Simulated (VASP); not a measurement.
# LaSb2 (Cmce) in VASP: a series of runs, part 2 of 2

VASP 6.6.1. The steps go on from the part before.

**3. Relaxation of cell and atoms, PBEsol**

This run uses another cell than the first one, of 29.57 Å³/atom, 0.949 times its volume.

File INCAR:

```
SYSTEM = LaSb2
PREC = Accurate
ENCUT = 600
EDIFF = 1E-7
ISMEAR = 1
SIGMA = 0.1
LREAL = .FALSE.
LASPH = .TRUE.
NELM = 80
ALGO = Normal
ISIF = 3
LWAVE = .FALSE.
LCHARG = .FALSE.
GGA = PS
IBRION = 2
NSW = 90
EDIFFG = -0.005
KPAR = 4
```

File KPOINTS:

```
regular mesh
0
G
  8 8 2
  0 0 0
```

File POSCAR:

```
LaSb2                                   
1.0
    3.1438831330     -3.0943379173      0.0000000000
    3.1438831330      3.0943379173     -0.0000000000
    0.0000000000      0.0000000000     18.2403620302
  La              Sb            
     4     8
Direct
     0.6355280973615802    0.3644719026384196    0.8909585224355059
     0.3644719026384196    0.6355280973615802    0.1090414775644941
     0.8644719026384198    0.1355280973615805    0.3909585224355061
     0.1355280973615805    0.8644719026384198    0.6090414775644941
     0.6317591710734546    0.3682408289265452    0.5638924269702080
     0.3682408289265452    0.6317591710734546    0.4361075730297920
     0.8682408289265454    0.1317591710734548    0.0638924269702080
     0.1317591710734548    0.8682408289265454    0.9361075730297920
     0.6216448885265832    0.8783551114734168    0.7500000000000000
     0.8783551114734168    0.6216448885265832    0.2500000000000000
     0.3783551114734168    0.1216448885265833    0.2500000000000000
     0.1216448885265833    0.3783551114734168    0.7500000000000000
```

Potentials or basis: VASP PAW PBE potentials, release 64 (La, Sb).

On the command line:

```
$ cat potpaw_PBE.64/La/POTCAR potpaw_PBE.64/Sb/POTCAR > POTCAR
$ mpirun -np 4 vasp_std > vasp.out
```

OUTCAR:

```text
SYSTEM = LaSb2
   PREC = Accurate
   ENCUT = 600
   EDIFF = 1E-7
   ISMEAR = 1
   LREAL = .FALSE.
   LASPH = .TRUE.
   NELM = 80
   ISIF = 3
   GGA = PS
   IBRION = 2
   NSW = 90
   EDIFFG = -0.005

 ion  position               nearest neighbor table
   1  0.636  0.364  0.891-   8 3.18   8 3.22   8 3.25   8 3.25   9 3.35  12 3.35   9 3.43  12 3.43
                             7 3.47
   2  0.364  0.636  0.109-   7 3.18   7 3.22   7 3.25   7 3.25  11 3.35  10 3.35  10 3.43  11 3.43
                             8 3.47
   3  0.864  0.136  0.391-   6 3.18   6 3.22   6 3.25   6 3.25  11 3.35  10 3.35  11 3.43  10 3.43
                             5 3.47
   4  0.136  0.864  0.609-   5 3.18   5 3.22   5 3.25   5 3.25   9 3.35  12 3.35  12 3.43   9 3.43
                             6 3.47
   5  0.632  0.368  0.564-   6 2.84   4 3.18   4 3.22   4 3.25   4 3.25   3 3.47
   6  0.368  0.632  0.436-   5 2.84   3 3.18   3 3.22   3 3.25   3 3.25   4 3.47
   7  0.868  0.132  0.064-   8 2.84   2 3.18   2 3.22   2 3.25   2 3.25   1 3.47
   8  0.132  0.868  0.936-   7 2.84   1 3.18   1 3.22   1 3.25   1 3.25   2 3.47
   9  0.622  0.878  0.750-  12 3.09  12 3.09  12 3.14  12 3.14   1 3.35   4 3.35   1 3.43   4 3.43

  10  0.878  0.622  0.250-  11 3.09  11 3.09  11 3.14  11 3.14   2 3.35   3 3.35   3 3.43   2 3.43

  11  0.378  0.122  0.250-  10 3.09  10 3.09  10 3.14  10 3.14   2 3.35   3 3.35   2 3.43   3 3.43

  12  0.122  0.378  0.750-   9 3.09   9 3.09   9 3.14   9 3.14   1 3.35   4 3.35   4 3.43   1 3.43

  LATTYP: Found a base centered orthorhombic cell.
 ALAT       =     6.1886758346
 B/A-ratio  =     1.0160115724
 C/A-ratio  =     2.9473771963

  Lattice vectors:

 A1 = (  -3.1438831330,  -3.0943379173,   0.0000000000)
 A2 = (   3.1438831330,  -3.0943379173,   0.0000000000)
 A3 = (   0.0000000000,   0.0000000000,  18.2403620302)

Analysis of symmetry for initial positions (statically):
=====================================================================
 Subroutine PRICEL returns:
 Original cell was already a primitive cell.

 Routine SETGRP: Setting up the symmetry group for a
 base centered orthorhombic supercell.

 Subroutine GETGRP returns: Found  8 space group operations
 (whereof  4 operations were pure point group operations)
 out of a pool of  8 trial point group operations.

The static configuration has the point symmetry C_2h.
 The point group associated with its full space group is D_2h.

Analysis of symmetry for dynamics (positions and initial velocities):
=====================================================================
 Subroutine PRICEL returns:
 Original cell was already a primitive cell.

 Routine SETGRP: Setting up the symmetry group for a
 base centered orthorhombic supercell.

 Subroutine GETGRP returns: Found  8 space group operations
 (whereof  4 operations were pure point group operations)
 out of a pool of  8 trial point group operations.

The dynamic configuration has the point symmetry C_2h.
 The point group associated with its full space group is D_2h.

 Subroutine INISYM returns: Found  8 space group operations
 (whereof  4 operations are pure point group operations),
 and found     1 'primitive' translations

----------------------------------------------------------------------------------------

                                     Primitive cell

[... 107 lines left out ...]
   LASPH  =      T    aspherical Exc in radial PAW
   ENCUT  =  600.0 eV  44.10 Ry    6.64 a.u.   8.81  8.81 36.43*2*pi/ulx,y,z
   NELM   =     80;   NELMIN=  2; NELMDL= -5     # of ELM steps
   EDIFF  = 0.1E-06   stopping-criterion for ELM
   LREAL  =      F    real-space projection
   EDIFFG = -.5E-02   stopping-criterion for IOM
   NSW    =     90    number of steps for IOM
   IBRION =      2    ionic relax: 0-MD 1-quasi-New 2-CG
   NFREE  =      1    steps in history (QN), initial steepest desc. (CG)
   ISIF   =      3    stress and relaxation
   ISYM   =      2    0-nonsym 1-usesym 2-fastsym
   POTIM  = 0.5000    time-step for ionic-motion
   TEBEG  =    0.0;   TEEND  =   0.0 temperature during run
   PSTRESS=    0.0 pullay stress
   NELECT =      84.0000    total number of electrons
   NUPDOWN=      -1.0000    fix difference up-down
   EMIN   =  10.00;   EMAX   =-10.00  energy-range for DOS
   EFERMI =   0.00;   METHOD = LEGACY
   ISMEAR =     1;   SIGMA  =   0.10  broadening in eV -4-tet -1-fermi 0-gaus
   EFERMI_NEDOS =   21; number of points for ismear=-14 and -15
   IALGO  =     38    algorithm
   IMIX   =      4    mixing-type and parameters
     AMIX     =   0.40;   BMIX     =  1.00
     AMIX_MAG =   1.60;   BMIX_MAG =  1.00
  volume/ion in A,a.u.               =      29.57       199.58
  Fermi-wavevector in a.u.,A,eV,Ry     =   1.012672  1.913672 13.952832  1.025504
  Thomas-Fermi vector in A             =   2.145795
   LORBIT       =      0    0 simple, 1 ext, 2 COOP (PROOUT), +10 PAW based schemes
   GGA     = PS    functional components
   LHFCALC =     F    Hartree Fock is set to
   AEXX    =    0.0000 exact exchange contribution
   IVDW    =     0    specifies the selected vdW correction
   LEPSILON=     F    determine dielectric tensor
   LRPA    =     F    only Hartree local field effects (RPA)
 conjugate gradient relaxation of ions
 non-spin polarized calculation
 Methfessel and Paxton  Order N= 1 SIGMA  =   0.10
  energy-cutoff  :      600.00
  volume of cell :      354.89
 maximum number of plane-waves:     11888
   NGX = 17   NGY = 17   NGZ = 73

--------------------------------------- Ionic step        1  -------------------------------------------

 number of electron      83.9999999 magnetization

 Free energy of the ion-electron system (eV)
  ---------------------------------------------------
  ext. energy  EPLUGINS =         0.00000000
  ---------------------------------------------------
  free energy    TOTEN  =       -68.67835737 eV

  energy without entropy =      -68.68056756  energy(sigma->0) =      -68.67909410

------------------------ aborting loop because EDIFF is reached ----------------------------------------

  FORCE on cell =-STRESS in cart. coord.  units (eV):
  Direction    XX          YY          ZZ          XY          YZ          ZX
  --------------------------------------------------------------------------------------
  -------------------------------------------------------------------------------------
  Total        0.0153733     -0.0394834     -0.0387852      0.0000000      0.0000000      0.0000000
  in kB        0.0694031     -0.1782493     -0.1750972      0.0000000      0.0000000      0.0000000
  external PRESSURE =      -0.0946478 kB  Pullay stress =       0.0000000 kB
[... 119 lines left out ...]
  FREE ENERGIE OF THE ION-ELECTRON SYSTEM (eV)
  ---------------------------------------------------
  free  energy   TOTEN  =       -68.6784000784 eV

  energy  without entropy=      -68.6805263332  energy(sigma->0) =      -68.67910883

[... ionic steps 4 to 12 ...]

--------------------------------------- Ionic step       13  -------------------------------------------

 number of electron      83.9999997 magnetization

------------------------ aborting loop because EDIFF is reached ----------------------------------------
[... 87 lines left out ...]
--------------------------------------- Ionic step       15  -------------------------------------------

 number of electron      83.9999997 magnetization

 Free energy of the ion-electron system (eV)
  ---------------------------------------------------
  ext. energy  EPLUGINS =         0.00000000
  ---------------------------------------------------
  free energy    TOTEN  =       -68.67856054 eV

  energy without entropy =      -68.68077523  energy(sigma->0) =      -68.67929877

 E-fermi :   7.7619     XC(G=0): -10.0817

 val. band max:        7.7244804420   @ k =   0.1250   0.0000   0.0000
 cond. band min:       7.7982502209   @ k =  -0.2500   0.1250   0.0000
 fundamental gap:      0.0737697789
 Fermi energy:         7.7619164404

 k-point     1 :       0.0000    0.0000    0.0000
  band No.  band energies     occupation
      1     -24.4993      2.00000
      2     -24.4986      2.00000
      3     -24.4914      2.00000
      4     -24.4907      2.00000
      5      -8.5199      2.00000
      6      -8.4367      2.00000
[... 1261 lines left out ...]
     49       9.4628     -0.00000
     50       9.4628     -0.00000

 [... further k-points ...]

------------------------ aborting loop because EDIFF is reached ----------------------------------------

  FORCE on cell =-STRESS in cart. coord.  units (eV):
  Direction    XX          YY          ZZ          XY          YZ          ZX
  --------------------------------------------------------------------------------------
  -------------------------------------------------------------------------------------
  Total       -0.0032955     -0.0012516      0.0038446      0.0000000     -0.0000000      0.0000000
  in kB       -0.0148817     -0.0056519      0.0173611      0.0000000     -0.0000000      0.0000000
  external PRESSURE =      -0.0010575 kB  Pullay stress =       0.0000000 kB
[... 27 lines left out ...]
  FREE ENERGIE OF THE ION-ELECTRON SYSTEM (eV)
  ---------------------------------------------------
  free  energy   TOTEN  =       -68.6785605358 eV

  energy  without entropy=      -68.6807752302  energy(sigma->0) =      -68.67929877

 reached required accuracy - stopping structural energy minimisation
```

Wall time 35 min (4 MPI ranks of Intel Xeon Platinum 8488C (Sapphire Rapids), shared host); peak memory 1 GiB.

Results:

| Property | Result |
| --- | --- |
| Free energy | -68.6786 eV |
| Relaxed volume | 29.57 Å³/atom |
| Relaxed cell | a = 4.412 Å, b = 4.412 Å, c = 18.230 Å, α = 90.00°, β = 90.00°, γ = 89.09° |
| Space group after relaxing (to 0.05 Å) | Cmce (No. 64) |
| Energy gained by relaxing | 0.0 meV/atom |
| Ionic steps | 15 |
| Pressure after relaxing | 0.0 GPa |
| Largest force after relaxing | 0.005 eV/Å |
| Band gap on the k mesh | none (metal or under the smearing width) |

Forces in eV/Å, atoms in the order of the input:
```
La   0.000 -0.001  0.001
La   0.000  0.001 -0.001
La   0.000  0.001  0.001
La   0.000 -0.001 -0.001
Sb   0.000 -0.003 -0.001
Sb   0.000  0.003  0.001
Sb   0.000  0.003 -0.001
Sb   0.000 -0.003  0.001
Sb   0.000  0.005  0.000
Sb   0.000 -0.005  0.000
Sb   0.000 -0.005  0.000
Sb   0.000  0.005  0.000
```

The path:
| step | energy change (eV) | largest force (eV/Å) | pressure (GPa) | volume (Å³) |
| --- | --- | --- | --- | --- |
| 1 | 0.0000 | 0.0089 | -0.01 | 354.89 |
| 2 | 0.0000 | 0.0082 | 0.01 | 354.80 |
| 3 | 0.0000 | 0.0074 | 0.02 | 354.73 |
| 4 | -0.0001 | 0.0059 | 0.01 | 354.77 |
| 5 | -0.0001 | 0.0070 | -0.01 | 354.88 |
| 6 | -0.0001 | 0.0078 | -0.02 | 354.92 |
| 7 | -0.0001 | 0.0074 | -0.02 | 354.89 |
| 8 | -0.0002 | 0.0064 | 0.00 | 354.81 |
| 9 | -0.0002 | 0.0078 | 0.02 | 354.64 |
| 10 | -0.0002 | 0.0059 | 0.01 | 354.74 |
| 11 | -0.0002 | 0.0059 | 0.01 | 354.72 |
| 12 | -0.0002 | 0.0057 | 0.01 | 354.75 |
| 13 | -0.0002 | 0.0056 | 0.00 | 354.77 |
| 14 | -0.0002 | 0.0054 | 0.00 | 354.82 |
| 15 | -0.0002 | 0.0049 | 0.00 | 354.80 |

Final structure:
```yaml
crystal:
  lattice:
    - [3.14442, -3.09471, 0.00000]
    - [3.14442, 3.09471, 0.00000]
    - [0.00000, 0.00000, 18.23028]
  atoms:
    - { symbol: La, position: [0.63457, 0.36543, 0.89096] }
    - { symbol: La, position: [0.36543, 0.63457, 0.10904] }
    - { symbol: La, position: [0.86543, 0.13457, 0.39096] }
    - { symbol: La, position: [0.13457, 0.86543, 0.60904] }
    - { symbol: Sb, position: [0.63092, 0.36908, 0.56409] }
    - { symbol: Sb, position: [0.36908, 0.63092, 0.43591] }
    - { symbol: Sb, position: [0.86908, 0.13092, 0.06409] }
    - { symbol: Sb, position: [0.13092, 0.86908, 0.93591] }
    - { symbol: Sb, position: [0.62101, 0.87899, 0.75000] }
    - { symbol: Sb, position: [0.87899, 0.62101, 0.25000] }
    - { symbol: Sb, position: [0.37899, 0.12101, 0.25000] }
    - { symbol: Sb, position: [0.12101, 0.37899, 0.75000] }
```

Caveat: the PAW data sets were made with another functional, which shifts forces and pressure a little.
